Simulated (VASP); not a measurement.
# Si (Fd-3m) in VASP: further runs, part 2 of 2

VASP 6.6.1. The steps go on from the part before.

### 3 Single point, r2SCAN50

This run uses another cell than the first one, of 20.97 Å³/atom, 1.020 times its volume.

Input file POSCAR:

```
Si
1.0
    0.0000000000      2.7576691254      2.7576691254
    2.7576691254      0.0000000000      2.7576691254
    2.7576691254      2.7576691254      0.0000000000
Si
2
Direct
    0.5000000000      0.5000000000      0.5000000000
    0.7500000000      0.7500000000      0.7500000000
```

Input file INCAR.step1:

```
  PREC = Accurate
  ENCUT = 520
  EDIFF = 1E-5
  ISMEAR = -1
  SIGMA = 0.05
  LREAL = F
  LASPH = T
  NELM = 100
  ALGO = Normal
  ISIF = 2
  LWAVE = T
  LCHARG = F
  NBANDS = 11
  GGA = PE
```

Input file INCAR.step2:

```
  PREC = Accurate
  ENCUT = 520
  EDIFF = 1E-6
  ISMEAR = -1
  SIGMA = 0.05
  LREAL = F
  LASPH = T
  NELM = 100
  ALGO = Normal
  ISIF = 2
  LWAVE = F
  LCHARG = F
  METAGGA = R2SCAN
  LHFCALC = T
  AEXX = 0.5
  LMIXTAU = T
  PRECFOCK = Normal
  NBANDS = 11
  ISTART = 1
```

Input file KPOINTS:

```
regular mesh
0
Gamma
  4 4 4
```

Potentials or basis: VASP PAW PBE potentials, release 64 (Si).

The run is started by

```console
$ cat potpaw_PBE.64/Si/POTCAR > POTCAR
$ cp INCAR.step1 INCAR
$ mpirun -np 1 vasp_std > vasp.out
$ cp INCAR.step2 INCAR
$ mpirun -np 1 vasp_std > vasp.out
```

Run time: 4.8 min. Hardware: 1 thread of Intel Xeon Platinum 8488C (Sapphire Rapids), shared host; peak memory 0.16 GiB.

Results (log left out):

```
Free energy            : -19.5219 eV
Pressure               : -5.9 GPa
Band gap on the k mesh : 3.51 eV, indirect (least direct gap 5.60 eV)
```

Levels at points of the mesh, in eV from the valence-band top:
```
           k point  band 2  band 3  band 4  band 5  band 6  band 7
(0.00, 0.00, 0.00)    0.00    0.00    0.00    5.60    5.60    5.60
(0.50, 0.00, 0.00)   -8.33   -1.41   -1.41    4.34    6.52    6.52
(0.50, 0.50, 0.00)   -9.47   -3.35   -3.35    3.51    3.51   14.09
```

Caveat: the k points lie up to 0.49 Å⁻¹ apart; the PAW data sets were made with another functional, which shifts forces and pressure a little. A k mesh can miss the band edges.

### 4 Single point, r2SCAN50

This run uses another cell than the first one, of 21.37 Å³/atom, 1.039 times its volume.

Input file POSCAR:

```
Si
1.0
    0.0000000000      2.7752343705      2.7752343705
    2.7752343705      0.0000000000      2.7752343705
    2.7752343705      2.7752343705      0.0000000000
Si
2
Direct
    0.5000000000      0.5000000000      0.5000000000
    0.7500000000      0.7500000000      0.7500000000
```

Input file INCAR.step1:

```
  PREC = Accurate
  ENCUT = 520
  EDIFF = 1E-5
  ISMEAR = -1
  SIGMA = 0.05
  LREAL = False
  LASPH = True
  NELM = 60
  ALGO = Normal
  ISIF = 2
  LWAVE = True
  NBANDS = 11
  GGA = PE
```

Input file INCAR.step2:

```
  PREC = Accurate
  ENCUT = 520
  EDIFF = 1E-6
  ISMEAR = -1
  SIGMA = 0.05
  LREAL = False
  LASPH = True
  NELM = 60
  ALGO = Normal
  ISIF = 2
  LWAVE = False
  LCHARG = True
  METAGGA = R2SCAN
  LHFCALC = True
  AEXX = 0.5
  LMIXTAU = True
  PRECFOCK = Normal
  LELF = True
  LVHAR = True
  NBANDS = 11
  ISTART = 1
```

Input file KPOINTS:

```
Automatic mesh
0
Gamma
  4 4 4
```

Potentials or basis: VASP PAW PBE potentials, release 64 (Si).

The run is started by

```console
$ cat potpaw_PBE.64/Si/POTCAR > POTCAR
$ cp INCAR.step1 INCAR
$ mpirun -np 1 vasp_std > vasp.out
$ cp INCAR.step2 INCAR
$ mpirun -np 1 vasp_std > vasp.out
```

OUTCAR:

```text
PREC = Accurate
   ENCUT = 520
   EDIFF = 1E-6
   ISMEAR = -1
   LREAL = False
   LASPH = True
   NELM = 60
   ISIF = 2
   METAGGA = R2SCAN
   LHFCALC = True
   AEXX = 0.5
   PRECFOCK = Normal
   ISTART = 1

 ion  position               nearest neighbor table
   1  0.500  0.500  0.500-   2 2.40   2 2.40   2 2.40   2 2.40
   2  0.750  0.750  0.750-   1 2.40   1 2.40   1 2.40   1 2.40

  LATTYP: Found a face centered cubic cell.
[... 292 lines left out ...]
     11      20.6148      0.00000

------------------------ aborting loop because EDIFF is reached ----------------------------------------

  FORCE on cell =-STRESS in cart. coord.  units (eV):
  Direction    XX          YY          ZZ          XY          YZ          ZX
  --------------------------------------------------------------------------------------
  -------------------------------------------------------------------------------------
  Total       -1.9956943     -1.9956943     -1.9956943     -0.0000000     -0.0000000      0.0000000
  in kB      -74.7955254    -74.7955254    -74.7955254     -0.0000000     -0.0000000      0.0000000
  external PRESSURE =     -74.7955254 kB  Pullay stress =       0.0000000 kB

 VOLUME and BASIS-vectors are now :
 -----------------------------------------------------------------------------
  energy-cutoff  :      520.00
  volume of cell :       42.75
      direct lattice vectors                 reciprocal lattice vectors
     0.000000000  2.775234371  2.775234371    -0.180164964  0.180164964  0.180164964
     2.775234371  0.000000000  2.775234371     0.180164964 -0.180164964  0.180164964
     2.775234371  2.775234371  0.000000000     0.180164964  0.180164964 -0.180164964

 POSITION                                       TOTAL-FORCE (eV/Angst)
 -----------------------------------------------------------------------------------
      2.77523      2.77523      2.77523        -0.000000     -0.000000     -0.000000
      4.16285      4.16285      4.16285         0.000000      0.000000      0.000000
 -----------------------------------------------------------------------------------
    total drift:                                0.000000      0.000000      0.000000

  FREE ENERGIE OF THE ION-ELECTRON SYSTEM (eV)
  ---------------------------------------------------
  free  energy   TOTEN  =       -19.4881617496 eV

  energy  without entropy=      -19.4881617496  energy(sigma->0) =      -19.48816175
```

OUTCAR.step1:

```text
PREC = Accurate
   ENCUT = 520
   EDIFF = 1E-5
   ISMEAR = -1
   LREAL = False
[... 317 lines left out ...]
      2.77523      2.77523      2.77523         0.000000      0.000000      0.000000
      4.16285      4.16285      4.16285        -0.000000     -0.000000     -0.000000
 -----------------------------------------------------------------------------------
    total drift:                                0.000000     -0.000000     -0.000000

  FREE ENERGIE OF THE ION-ELECTRON SYSTEM (eV)
  ---------------------------------------------------
  free  energy   TOTEN  =       -10.6494512757 eV

  energy  without entropy=      -10.6494169105  energy(sigma->0) =      -10.64943409
```

It took 4 min on 1 thread of Intel Xeon Platinum 8488C (Sapphire Rapids), shared host; peak memory 0.16 GiB.

Results:

```yaml
Free_energy: -19.4882 eV
Pressure: -7.5 GPa
Band_gap_on_the_k_mesh: 3.54 eV, indirect (least direct gap 5.58 eV)
```

Caveat: the k points lie up to 0.49 Å⁻¹ apart; the PAW data sets were made with another functional, which shifts forces and pressure a little.

### 5 Single point, r2SCAN50

This run uses another cell than the first one, of 20.16 Å³/atom, 0.980 times its volume.

Input file POSCAR:

```
Si
1.0
    0.0000000000      2.7218511865      2.7218511865
    2.7218511865      0.0000000000      2.7218511865
    2.7218511865      2.7218511865      0.0000000000
Si
2
Direct
    0.5000000000      0.5000000000      0.5000000000
    0.7500000000      0.7500000000      0.7500000000
```

Input file INCAR.step1:

```
  ALGO = Normal
  EDIFF = 1E-5
  ENCUT = 520
  GGA = PE
  ISIF = 2
  ISMEAR = -1
  LASPH = T
  LCHARG = F
  LREAL = F
  LWAVE = T
  NBANDS = 11
  NELM = 100
  PREC = Accurate
  SIGMA = 0.05
```

Input file INCAR.step2:

```
  AEXX = 0.5
  ALGO = Normal
  EDIFF = 1E-7
  ENCUT = 520
  ISIF = 2
  ISMEAR = -1
  ISTART = 1
  LASPH = T
  LCHARG = F
  LHFCALC = T
  LMIXTAU = T
  LREAL = F
  LWAVE = F
  METAGGA = R2SCAN
  NBANDS = 11
  NELM = 100
  PREC = Accurate
  PRECFOCK = Normal
  SIGMA = 0.05
```

Input file KPOINTS:

```
k-points
0
Gamma
  5 5 5
```

The run is started by

```console
$ cat potpaw_PBE.64/Si/POTCAR > POTCAR
$ cp INCAR.step1 INCAR
$ mpirun -np 1 vasp_std > vasp.out
$ cp INCAR.step2 INCAR
$ mpirun -np 1 vasp_std > vasp.out
```

Run time: 12 min. Hardware: 1 thread of Intel Xeon Platinum 8488C (Sapphire Rapids), shared host; peak memory 0.17 GiB.

It converged, with:

* Free energy: -19.6285 eV
* Pressure: -2.6 GPa
* Band gap on the k mesh: 3.18 eV, indirect (least direct gap 5.53 eV)

Levels at points of the mesh, in eV from the valence-band top:
```tsv
k point	band 2	band 3	band 4	band 5	band 6	band 7
(0.00, 0.00, 0.00)	0.00	0.00	0.00	5.53	5.53	5.53
```

Caveat: the PAW data sets were made with another functional, which shifts forces and pressure a little.

### 6 Single point, BLYP

This run uses another cell than the first one, of 18.95 Å³/atom, 0.922 times its volume.

Input file INCAR:

```
PREC = Accurate
ENCUT = 520
EDIFF = 1E-6
ISMEAR = -1
SIGMA = 0.05
LREAL = F
LASPH = T
NELM = 100
ALGO = Normal
ISIF = 2
LWAVE = F
LCHARG = F
GGA = B5
ALDAX = 1.0
AGGAX = 1.0
AGGAC = 1.0
ALDAC = 0.0
NBANDS = 11
```

Input file KPOINTS:

```
regular mesh
0
Gamma
  8 8 8
```

Input file POSCAR:

```
Si
1.0
    0.0000000000      2.6662876123      2.6662876123
    2.6662876123      0.0000000000      2.6662876123
    2.6662876123      2.6662876123      0.0000000000
Si
2
Direct
    0.5000000000      0.5000000000      0.5000000000
    0.7500000000      0.7500000000      0.7500000000
```

Potentials or basis: VASP PAW PBE potentials, release 64 (Si).

The run is started by

```console
$ cat potpaw_PBE.64/Si/POTCAR > POTCAR
$ mpirun -np 1 vasp_std > vasp.out
```

Run time: 34 s. Hardware: 1 thread of AMD EPYC 7R13, shared host; peak memory 0.12 GiB.

Results (log left out):

```yaml
Free_energy: -9.3454 eV
Pressure: 11.2 GPa
Band_gap_on_the_k_mesh: 0.76 eV, indirect (least direct gap 2.73 eV)
```

Levels at points of the mesh, in eV from the valence-band top:
```
           k point  band 1  band 2  band 3  band 4  band 5  band 6  band 7  band 8
(0.00, 0.00, 0.00)  -12.25    0.00    0.00    0.00    2.73    2.73    2.73    3.99
(0.50, 0.00, 0.00)   -9.82   -7.11   -1.22   -1.22    1.84    3.51    3.51    8.17
(0.50, 0.50, 0.00)   -7.95   -7.95   -2.92   -2.92    0.85    0.85   10.65   10.65
```

Caveat: the PAW data sets were made with another functional, which shifts forces and pressure a little. BLYP gaps usually lie below the measured ones, often by a third to a half.

### 7 The runs side by side

```csv
level,cell,k mesh,grid for exact exchange (PRECFOCK),gap on the mesh (eV),pressure (GPa)
r2SCAN50,"a = 3.875 Å, angles 60.0°, 2 atoms",4 × 4 × 4,Normal,3.48,-4.2
r2SCAN50,"a = 3.900 Å, angles 60.0°, 2 atoms",4 × 4 × 4,Normal,3.51,-5.9
r2SCAN50,"a = 3.925 Å, angles 60.0°, 2 atoms",4 × 4 × 4,Normal,3.54,-7.5
r2SCAN50,"a = 3.849 Å, angles 60.0°, 2 atoms",5 × 5 × 5,Normal,3.18,-2.6
BLYP,"a = 3.771 Å, angles 60.0°, 2 atoms",8 × 8 × 8,-,0.76,11.2
```

Alike in all rows: task single point; potentials or basis VASP PAW PBE potentials, release 64 (Si); no spin polarisation; cutoff (eV) 520; smearing fermi-dirac 0.05 eV.

Caveats: some runs use coarse meshes; the PAW data sets were made with another functional, which shifts forces and pressure a little.

Total energies depend on the potentials used, so only differences within one code and one set of settings carry meaning.
